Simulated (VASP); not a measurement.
# V3Si (Pm-3n) in VASP: notebook

V3Si is run at these levels: PBE; tasks: relaxation of the atoms, single point.

Program: VASP 6.6.1. These are calculated values, not measurements. Logs are shortened: lines on timing, memory, paths and dates and some standing lists are left out, and cuts for length are marked.

## Step 1: The cell of the first run

It takes space group Pm-3n (No. 223, cubic). The conventional cell has a = 4.732 Å, b = 4.732 Å, c = 4.732 Å, α = 90.00°, β = 90.00°, γ = 90.00°. V (site symmetry -4m2) has 10 V at 2.37 to 2.90 Å and 4 Si at 2.65 Å within 3.1 Å. Within 3.5 Å of Si (site symmetry m-3) lie 12 V at 2.65 Å.

## Step 2: Relaxation of the atoms, PBE, collinear spin, ferromagnetic start

File INCAR:

```
SYSTEM = V3Si
ALGO = Normal ; EDIFF = 1E-7
EDIFFG = -0.01 ; ENCUT = 450
GGA = PE ; GGA_COMPAT = .False.
IBRION = 2 ; ISIF = 2
ISMEAR = -1 ; ISPIN = 2
KPAR = 4 ; LASPH = .True.
LCHARG = .False. ; LMAXMIX = 4
LORBIT = 11 ; LREAL = .False.
LWAVE = .False. ; MAGMOM = 2 2 2 2 2 2 0 0
NELM = 200 ; NELMIN = 4
NSW = 80 ; PREC = Accurate
SIGMA = 0.05
```

File KPOINTS:

```
k-points
0
Gamma
  7 7 7
  0 0 0
```

File POSCAR:

```
V3Si
1.0
    4.7320000000      0.0000000000      0.0000000000
    0.0000000000      4.7320000000      0.0000000000
    0.0000000000      0.0000000000      4.7320000000
V Si
6 2
Direct
    0.2500000000      0.0000000000      0.5000000000
    0.5000000000      0.7500000000      0.0000000000
    0.7500000000      0.0000000000      0.5000000000
    0.5000000000      0.2500000000      0.0000000000
    0.0000000000      0.5000000000      0.7500000000
    0.0000000000      0.5000000000      0.2500000000
    0.0000000000      0.0000000000      0.0000000000
    0.5000000000      0.5000000000      0.5000000000
```

Potentials or basis: VASP PAW PBE potentials, release 64 (V_sv, Si).

Started as:

```bash
$ cat potpaw_PBE.64/V_sv/POTCAR potpaw_PBE.64/Si/POTCAR > POTCAR
$ mpirun -np 4 vasp_std > vasp.out
```

OUTCAR:

```text
SYSTEM = V3Si
   EDIFF = 1E-7
   EDIFFG = -0.01
   ENCUT = 450
   GGA = PE
   IBRION = 2
   ISIF = 2
   ISMEAR = -1
   ISPIN = 2
   LASPH = .True.
   LORBIT = 11
   LREAL = .False.
   NELM = 200
   NELMIN = 4
   NSW = 80
   PREC = Accurate

 ion  position               nearest neighbor table
   1  0.250  0.000  0.500-   3 2.37   3 2.37   8 2.65   7 2.65   8 2.65   7 2.65   4 2.90   2 2.90
                             4 2.90   5 2.90   5 2.90   6 2.90   6 2.90   2 2.90
   2  0.500  0.750  0.000-   4 2.37   4 2.37   8 2.65   8 2.65   7 2.65   7 2.65   1 2.90   1 2.90
                             3 2.90   5 2.90   6 2.90   5 2.90   6 2.90   3 2.90
   3  0.750  0.000  0.500-   1 2.37   1 2.37   8 2.65   7 2.65   8 2.65   7 2.65   4 2.90   2 2.90
                             4 2.90   5 2.90   5 2.90   6 2.90   6 2.90   2 2.90
   4  0.500  0.250  0.000-   2 2.37   2 2.37   8 2.65   8 2.65   7 2.65   7 2.65   3 2.90   1 2.90
                             3 2.90   5 2.90   6 2.90   5 2.90   6 2.90   1 2.90
   5  0.000  0.500  0.750-   6 2.37   6 2.37   8 2.65   7 2.65   7 2.65   8 2.65   3 2.90   4 2.90
                             1 2.90   3 2.90   1 2.90   2 2.90   4 2.90   2 2.90
   6  0.000  0.500  0.250-   5 2.37   5 2.37   8 2.65   7 2.65   7 2.65   8 2.65   3 2.90   4 2.90
                             1 2.90   3 2.90   1 2.90   2 2.90   4 2.90   2 2.90
   7  0.000  0.000  0.000-   1 2.65   2 2.65   3 2.65   4 2.65   5 2.65   6 2.65   1 2.65   3 2.65
                             5 2.65   6 2.65   2 2.65   4 2.65
   8  0.500  0.500  0.500-   1 2.65   2 2.65   3 2.65   4 2.65   5 2.65   6 2.65   2 2.65   4 2.65
                             1 2.65   3 2.65   5 2.65   6 2.65

  LATTYP: Found a simple cubic cell.
 ALAT       =     4.7320000000

  Lattice vectors:

 A1 = (   4.7320000000,   0.0000000000,   0.0000000000)
 A2 = (   0.0000000000,   4.7320000000,   0.0000000000)
 A3 = (   0.0000000000,   0.0000000000,   4.7320000000)

Analysis of symmetry for initial positions (statically):
=====================================================================
 Subroutine PRICEL returns:
 Original cell was already a primitive cell.

 Routine SETGRP: Setting up the symmetry group for a
 simple cubic supercell.

 Subroutine GETGRP returns: Found 48 space group operations
 (whereof 24 operations were pure point group operations)
 out of a pool of 48 trial point group operations.

The static configuration has the point symmetry T_h .
 The point group associated with its full space group is O_h .

Analysis of symmetry for dynamics (positions and initial velocities):
=====================================================================
 Subroutine PRICEL returns:
 Original cell was already a primitive cell.

 Routine SETGRP: Setting up the symmetry group for a
 simple cubic supercell.

 Subroutine GETGRP returns: Found 48 space group operations
 (whereof 24 operations were pure point group operations)
 out of a pool of 48 trial point group operations.

The dynamic configuration has the point symmetry T_h .
 The point group associated with its full space group is O_h .

Analysis of structural, dynamic, and magnetic symmetry:
=====================================================================
 Subroutine PRICEL returns:
 Original cell was already a primitive cell.

 Routine SETGRP: Setting up the symmetry group for a
 simple cubic supercell.

 Subroutine GETGRP returns: Found 48 space group operations
 (whereof 24 operations were pure point group operations)
 out of a pool of 48 trial point group operations.

The overall configuration has the point symmetry T_h .
 The point group associated with its full space group is O_h .

 Subroutine INISYM returns: Found 48 space group operations
 (whereof 24 operations are pure point group operations),
 and found     1 'primitive' translations

----------------------------------------------------------------------------------------

                                     Primitive cell

[... 81 lines left out ...]
   total plane-waves  NPLWV =  46656
   dimension x,y,z NGX =    36 NGY =   36 NGZ =   36
   dimension x,y,z NGXF=    72 NGYF=   72 NGZF=   72
   ions per type =               6   2
   NGX,Y,Z   is equivalent  to a cutoff of  12.65, 12.65, 12.65 a.u.
   NGXF,Y,Z  is equivalent  to a cutoff of  25.30, 25.30, 25.30 a.u.
 SYSTEM =  V3Si
   PREC   = accura    normal or accurate (medium, high low for compatibility)
   ISTART =      0    job   : 0-new  1-cont  2-samecut
   ICHARG =      2    charge: 1-file 2-atom 10-const
   ISPIN  =      2    spin polarized calculation?
   LNONCOLLINEAR =      F non collinear calculations
   LSORBIT =      F    spin-orbit coupling
   LASPH  =      T    aspherical Exc in radial PAW
   ENCUT  =  450.0 eV  33.07 Ry    5.75 a.u.   8.18  8.18  8.18*2*pi/ulx,y,z
   NELM   =    200;   NELMIN=  4; NELMDL= -5     # of ELM steps
   EDIFF  = 0.1E-06   stopping-criterion for ELM
   LREAL  =      F    real-space projection
   EDIFFG = -.1E-01   stopping-criterion for IOM
   NSW    =     80    number of steps for IOM
   IBRION =      2    ionic relax: 0-MD 1-quasi-New 2-CG
   NFREE  =      1    steps in history (QN), initial steepest desc. (CG)
   ISIF   =      2    stress and relaxation
   ISYM   =      2    0-nonsym 1-usesym 2-fastsym
   POTIM  = 0.5000    time-step for ionic-motion
   TEBEG  =    0.0;   TEEND  =   0.0 temperature during run
   PSTRESS=    0.0 pullay stress
   NELECT =      86.0000    total number of electrons
   NUPDOWN=      -1.0000    fix difference up-down
   EMIN   =  10.00;   EMAX   =-10.00  energy-range for DOS
   EFERMI =   0.00;   METHOD = LEGACY
   ISMEAR =    -1;   SIGMA  =   0.05  broadening in eV -4-tet -1-fermi 0-gaus
   EFERMI_NEDOS =   21; number of points for ismear=-14 and -15
   IALGO  =     38    algorithm
   IMIX   =      4    mixing-type and parameters
     AMIX     =   0.40;   BMIX     =  1.00
     AMIX_MAG =   1.60;   BMIX_MAG =  1.00
  volume/ion in A,a.u.               =      13.24        89.38
  Fermi-wavevector in a.u.,A,eV,Ry     =   1.527084  2.885770 31.728587  2.331985
  Thomas-Fermi vector in A             =   2.635029
   LORBIT       =     11    0 simple, 1 ext, 2 COOP (PROOUT), +10 PAW based schemes
   GGA     = PE    functional components
   LHFCALC =     F    Hartree Fock is set to
   AEXX    =    0.0000 exact exchange contribution
   IVDW    =     0    specifies the selected vdW correction
   LEPSILON=     F    determine dielectric tensor
   LRPA    =     F    only Hartree local field effects (RPA)
 conjugate gradient relaxation of ions
 spin polarized calculation
  energy-cutoff  :      450.00
  volume of cell :      105.96
 maximum number of plane-waves:      2308
 NGX is ok and might be reduce to    36
   NGX = 17   NGY = 17   NGZ = 17

 number of electron      86.0000095 magnetization       0.0008705

 number of electron      86.0000095 magnetization      -0.0006574

 Free energy of the ion-electron system (eV)
  ---------------------------------------------------
  ext. energy  EPLUGINS =         0.00000000
  ---------------------------------------------------
  free energy    TOTEN  =       -68.55028508 eV

  energy without entropy =      -68.43581171  energy(sigma->0) =      -68.49304839

 E-fermi :  10.0812     XC(G=0): -12.6207

 val. band max:       10.0780609407   @ k =   0.4286   0.4286   0.4286
 cond. band min:      10.0885514206   @ k =   0.1429   0.0000   0.0000
 fundamental gap:      0.0104904799
 Fermi energy:        10.0812149531

 spin component 1

 k-point     1 :       0.0000    0.0000    0.0000
  band No.  band energies     occupation
      1     -53.7333      1.00000
      2     -53.6627      1.00000
      3     -53.6627      1.00000
      4     -53.4621      1.00000
      5     -53.4621      1.00000
      6     -53.4621      1.00000
[... 1149 lines left out ...]
     54      12.3017      0.00000
     55      12.3467      0.00000
 Fermi energy:        10.0812149531

 spin component 2

 k-point     1 :       0.0000    0.0000    0.0000
  band No.  band energies     occupation
      1     -53.7334      1.00000
      2     -53.6628      1.00000
      3     -53.6628      1.00000
      4     -53.4622      1.00000
      5     -53.4622      1.00000
      6     -53.4622      1.00000
[... 1149 lines left out ...]
     54      12.3016      0.00000
     55      12.3466      0.00000
 [bands above 55 left out]

------------------------ aborting loop because EDIFF is reached ----------------------------------------

  FORCE on cell =-STRESS in cart. coord.  units (eV):
  Direction    XX          YY          ZZ          XY          YZ          ZX
  --------------------------------------------------------------------------------------
  -------------------------------------------------------------------------------------
  Total       -2.6585225     -2.6585225     -2.6585225      0.0000000     -0.0000000     -0.0000000
  in kB      -40.1991356    -40.1991356    -40.1991356      0.0000000     -0.0000000     -0.0000000
  external PRESSURE =     -40.1991356 kB  Pullay stress =       0.0000000 kB

 VOLUME and BASIS-vectors are now :
 -----------------------------------------------------------------------------
  energy-cutoff  :      450.00
  volume of cell :      105.96
      direct lattice vectors                 reciprocal lattice vectors
     4.732000000  0.000000000  0.000000000     0.211327134  0.000000000  0.000000000
     0.000000000  4.732000000  0.000000000     0.000000000  0.211327134  0.000000000
     0.000000000  0.000000000  4.732000000     0.000000000  0.000000000  0.211327134

 POSITION                                       TOTAL-FORCE (eV/Angst)
 -----------------------------------------------------------------------------------
      1.18300      0.00000      2.36600        -0.000000     -0.000000     -0.000000
      2.36600      3.54900      0.00000         0.000000     -0.000000      0.000000
      3.54900      0.00000      2.36600         0.000000     -0.000000      0.000000
      2.36600      1.18300      0.00000        -0.000000      0.000000      0.000000
      0.00000      2.36600      3.54900         0.000000      0.000000      0.000000
      0.00000      2.36600      1.18300         0.000000      0.000000     -0.000000
      0.00000      0.00000      0.00000        -0.000000     -0.000000     -0.000000
      2.36600      2.36600      2.36600        -0.000000     -0.000000     -0.000000
 -----------------------------------------------------------------------------------
    total drift:                                0.000000      0.000000     -0.000000

  FREE ENERGIE OF THE ION-ELECTRON SYSTEM (eV)
  ---------------------------------------------------
  free  energy   TOTEN  =       -68.5502850837 eV

  energy  without entropy=      -68.4358117058  energy(sigma->0) =      -68.49304839

 reached required accuracy - stopping structural energy minimisation

 total charge

# of ion       s       p       d       tot
------------------------------------------
    1        2.295   6.228   3.134  11.657
    2        2.295   6.228   3.134  11.657
    3        2.295   6.228   3.134  11.657
    4        2.295   6.228   3.134  11.657
    5        2.295   6.228   3.134  11.657
    6        2.295   6.228   3.134  11.657
    7        0.725   0.943   0.000   1.668
    8        0.725   0.943   0.000   1.668
--------------------------------------------------
tot         15.218  39.256  18.803  73.278

 magnetization (x)

# of ion       s       p       d       tot
------------------------------------------
    1       -0.000  -0.000  -0.000  -0.000
    2       -0.000  -0.000  -0.000  -0.000
    3       -0.000  -0.000  -0.000  -0.000
    4       -0.000  -0.000  -0.000  -0.000
    5       -0.000  -0.000  -0.000  -0.000
    6       -0.000  -0.000  -0.000  -0.000
    7        0.000  -0.000   0.000   0.000
    8        0.000  -0.000   0.000   0.000
--------------------------------------------------
tot         -0.000  -0.000  -0.000  -0.000
```

Wall time 2 min (4 MPI ranks of Intel Xeon Platinum 8259CL at 2.50GHz (Skylake/Cascade Lake), shared host); peak memory 0.32 GiB.

Results:

* Free energy: -68.5503 eV
* Pressure after relaxing: -4.0 GPa
* Band gap on the k mesh: zero (filled and empty bands overlap)
* Net moment: 0.00 μB per cell
* Valence electrons inside the program's atomic spheres: V 11.66; Si 1.67

Final structure:
```
V Si
1.0
     4.73200    0.00000    0.00000
     0.00000    4.73200    0.00000
     0.00000    0.00000    4.73200
V Si
6 2
Direct
  0.25000 0.00000 0.50000
  0.50000 0.75000 0.00000
  0.75000 0.00000 0.50000
  0.50000 0.25000 0.00000
  0.00000 0.50000 0.75000
  0.00000 0.50000 0.25000
  0.00000 0.00000 0.00000
  0.50000 0.50000 0.50000
```

Caveat: the relaxation stopped at its first step, so nothing moved; the moments typed at the start vanished in this run.

[end of part 1 of 2]
